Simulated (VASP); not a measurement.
# Tl3Ge (Pm-3m) in VASP: single point with r2SCAN

Aim: the single point of Tl3Ge with r2SCAN.

Program: VASP 6.6.1. These are calculated values, not measurements. Logs are shortened: lines on timing, memory, paths and dates and some standing lists are left out, and cuts for length are marked.

## Step 1: The cell of the first run

It takes space group Pm-3m (No. 221, cubic). Conventional cell: a = 4.948 Å, b = 4.948 Å, c = 4.948 Å, α = 90.00°, β = 90.00°, γ = 90.00°. Tl (site symmetry 4/mmm) has 8 Tl at 3.50 Å and 4 Ge at 3.50 Å within 4.6 Å. Ge (site symmetry m-3m) has 12 Tl at 3.50 Å within 4.6 Å.

## Step 2: Single point, r2SCAN (strained)

Contents of POSCAR:

```
Tl3Ge
1.0
    4.9478521573      0.0000000000      0.0000000000
    0.0000000000      4.9478521573      0.0000000000
    0.0000000000      0.0000000000      4.9478521573
Tl Ge
3 1
Direct
    0.0000000000      0.5000000000      0.5000000000
    0.5000000000      0.0000000000      0.5000000000
    0.5000000000      0.5000000000      0.0000000000
    0.0000000000      0.0000000000      0.0000000000
```

Contents of INCAR.step1:

```
SYSTEM = Tl3Ge
ALGO = Normal
EDIFF = 1E-4
ENCUT = 520
GGA = PE
ISMEAR = 0
LASPH = .True.
LCHARG = .False.
LREAL = .False.
LWAVE = .True.
NBANDS = 34
NELM = 100
PREC = Accurate
SIGMA = 0.1
```

Contents of INCAR.step2:

```
SYSTEM = Tl3Ge
ALGO = Normal
EDIFF = 1E-6
ENCUT = 520
ISIF = 2
ISMEAR = 0
ISTART = 1
LASPH = .True.
LCHARG = .True.
LELF = .True.
LMIXTAU = .True.
LREAL = .False.
LVHAR = .True.
LWAVE = .False.
METAGGA = R2SCAN
NBANDS = 34
NELM = 100
PREC = Accurate
SIGMA = 0.1
```

Contents of KPOINTS:

```
k-points
0
Gamma
  10 10 10
  0 0 0
```

Potentials or basis: VASP PAW PBE potentials, release 64 (Tl_d, Ge_d).

Run with:

```sh
$ cat potpaw_PBE.64/Tl_d/POTCAR potpaw_PBE.64/Ge_d/POTCAR > POTCAR
$ cp INCAR.step1 INCAR
$ mpirun -np 1 vasp_std > vasp.out
$ cp INCAR.step2 INCAR
$ mpirun -np 1 vasp_std > vasp.out
```

OUTCAR:

```text
SYSTEM = Tl3Ge
   EDIFF = 1E-6
   ENCUT = 520
   ISIF = 2
   ISMEAR = 0
   ISTART = 1
   LASPH = .True.
   LREAL = .False.
   METAGGA = R2SCAN
   NELM = 100
   PREC = Accurate

 ion  position               nearest neighbor table
   1  0.000  0.500  0.500-   2 3.50   3 3.50   4 3.50   3 3.50   4 3.50   2 3.50   4 3.50   4 3.50
                             2 3.50   3 3.50   3 3.50   2 3.50
   2  0.500  0.000  0.500-   1 3.50   3 3.50   4 3.50   3 3.50   4 3.50   1 3.50   3 3.50   3 3.50
                             1 3.50   4 3.50   4 3.50   1 3.50
   3  0.500  0.500  0.000-   1 3.50   2 3.50   4 3.50   1 3.50   2 3.50   2 3.50   4 3.50   2 3.50
                             1 3.50   4 3.50   1 3.50   4 3.50
   4  0.000  0.000  0.000-   1 3.50   2 3.50   3 3.50   1 3.50   2 3.50   1 3.50   3 3.50   1 3.50
                             2 3.50   3 3.50   2 3.50   3 3.50

  LATTYP: Found a simple cubic cell.
 ALAT       =     4.9478521573

  Lattice vectors:

 A1 = (   4.9478521573,   0.0000000000,   0.0000000000)
 A2 = (   0.0000000000,   4.9478521573,   0.0000000000)
 A3 = (   0.0000000000,   0.0000000000,   4.9478521573)

Analysis of symmetry for initial positions (statically):
=====================================================================
 Subroutine PRICEL returns:
 Original cell was already a primitive cell.

 Routine SETGRP: Setting up the symmetry group for a
 simple cubic supercell.

 Subroutine GETGRP returns: Found 48 space group operations
 (whereof 48 operations were pure point group operations)
 out of a pool of 48 trial point group operations.

The static configuration has the point symmetry O_h .

Analysis of symmetry for dynamics (positions and initial velocities):
=====================================================================
 Subroutine PRICEL returns:
 Original cell was already a primitive cell.

 Routine SETGRP: Setting up the symmetry group for a
 simple cubic supercell.

 Subroutine GETGRP returns: Found 48 space group operations
 (whereof 48 operations were pure point group operations)
 out of a pool of 48 trial point group operations.

The dynamic configuration has the point symmetry O_h .

 Subroutine INISYM returns: Found 48 space group operations
 (whereof 48 operations are pure point group operations),
 and found     1 'primitive' translations

----------------------------------------------------------------------------------------

                                     Primitive cell

  volume of cell :     121.1296

[... 94 lines left out ...]
   EDIFFG = 0.1E-04   stopping-criterion for IOM
   NSW    =      0    number of steps for IOM
   IBRION =     -1    ionic relax: 0-MD 1-quasi-New 2-CG
   NFREE  =      0    steps in history (QN), initial steepest desc. (CG)
   ISIF   =      2    stress and relaxation
   ISYM   =      2    0-nonsym 1-usesym 2-fastsym
   POTIM  = 0.5000    time-step for ionic-motion
   TEBEG  =    0.0;   TEEND  =   0.0 temperature during run
   PSTRESS=    0.0 pullay stress
   NELECT =      53.0000    total number of electrons
   NUPDOWN=      -1.0000    fix difference up-down
   EMIN   =  10.00;   EMAX   =-10.00  energy-range for DOS
   EFERMI =   0.00;   METHOD = LEGACY
   ISMEAR =     0;   SIGMA  =   0.10  broadening in eV -4-tet -1-fermi 0-gaus
   EFERMI_NEDOS =   21; number of points for ismear=-14 and -15
   IALGO  =     38    algorithm
   IMIX   =      4    mixing-type and parameters
     AMIX     =   0.40;   BMIX     =  1.00
     AMIX_MAG =   1.60;   BMIX_MAG =  1.00
  volume/ion in A,a.u.               =      30.28       204.36
  Fermi-wavevector in a.u.,A,eV,Ry     =   1.242844  2.348635 21.016403  1.544662
  Thomas-Fermi vector in A             =   2.377181
   LORBIT       =      0    0 simple, 1 ext, 2 COOP (PROOUT), +10 PAW based schemes
   METAGGA = R2SCAN    functional components
   LHFCALC =     F    Hartree Fock is set to
   AEXX    =    0.0000 exact exchange contribution
   IVDW    =     0    specifies the selected vdW correction
   LEPSILON=     F    determine dielectric tensor
   LRPA    =     F    only Hartree local field effects (RPA)
 non-spin polarized calculation
 Gauss-broadening in eV      SIGMA  =   0.10
  energy-cutoff  :      520.00
  volume of cell :      121.13
 maximum number of plane-waves:      3282
 NGX is ok and might be reduce to    40
   NGX = 19   NGY = 19   NGZ = 19

 number of electron      52.9999996 magnetization

 Free energy of the ion-electron system (eV)
  ---------------------------------------------------
  ext. energy  EPLUGINS =         0.00000000
  ---------------------------------------------------
  free energy    TOTEN  =      -172.35900620 eV

  energy without entropy =     -172.34979120  energy(sigma->0) =     -172.35439870

 E-fermi :   4.9502     XC(G=0): -10.3322

 val. band max:        4.9455984377   @ k =   0.3000   0.2000   0.2000
 cond. band min:       4.9697343175   @ k =   0.4000   0.2000   0.0000
 fundamental gap:      0.0241358797
 Fermi energy:         4.9502155320

 k-point     1 :       0.0000    0.0000    0.0000
  band No.  band energies     occupation
      1     -20.2592      2.00000
      2     -20.2592      2.00000
      3     -20.2592      2.00000
      4     -20.2587      2.00000
      5     -20.2587      2.00000
      6      -7.2082      2.00000
[... 877 lines left out ...]
     33       9.7637      0.00000
     34      10.3189      0.00000

 [... further k-points ...]

------------------------ aborting loop because EDIFF is reached ----------------------------------------

  FORCE on cell =-STRESS in cart. coord.  units (eV):
  Direction    XX          YY          ZZ          XY          YZ          ZX
  --------------------------------------------------------------------------------------
  -------------------------------------------------------------------------------------
  Total       -2.3307028     -2.3307028     -2.3307028     -0.0000000     -0.0000000      0.0000000
  in kB      -30.8281408    -30.8281408    -30.8281408     -0.0000000     -0.0000000      0.0000000
  external PRESSURE =     -30.8281408 kB  Pullay stress =       0.0000000 kB

 VOLUME and BASIS-vectors are now :
 -----------------------------------------------------------------------------
  energy-cutoff  :      520.00
  volume of cell :      121.13
      direct lattice vectors                 reciprocal lattice vectors
     4.947852157  0.000000000  0.000000000     0.202107898  0.000000000  0.000000000
     0.000000000  4.947852157  0.000000000     0.000000000  0.202107898  0.000000000
     0.000000000  0.000000000  4.947852157     0.000000000  0.000000000  0.202107898

 POSITION                                       TOTAL-FORCE (eV/Angst)
 -----------------------------------------------------------------------------------
      0.00000      2.47393      2.47393         0.000000      0.000000      0.000000
      2.47393      0.00000      2.47393         0.000000      0.000000      0.000000
      2.47393      2.47393      0.00000         0.000000      0.000000      0.000000
      0.00000      0.00000      0.00000         0.000000      0.000000      0.000000
 -----------------------------------------------------------------------------------
    total drift:                               -0.000000     -0.000000     -0.000000

  FREE ENERGIE OF THE ION-ELECTRON SYSTEM (eV)
  ---------------------------------------------------
  free  energy   TOTEN  =      -172.3590062002 eV

  energy  without entropy=     -172.3497911979  energy(sigma->0) =     -172.35439870
```

Run time: 4.1 min. Hardware: 1 thread of Intel Xeon 6975P-C (Granite Rapids), shared host; peak memory 0.39 GiB.

What came out:

* Free energy: -172.3590 eV
* Pressure: -3.1 GPa
* Band gap on the k mesh: zero (an odd number of electrons rules out a gap without spin polarisation)

Caveat: the cell differs from its parent crystal (strained); the cell stands under tension; the PAW data sets were made with another functional, which shifts forces and pressure a little; spin-orbit coupling is left out, which moves the levels of the heavy elements.

The gap in the log of VASP goes by the Fermi energy; the results here count the filled bands.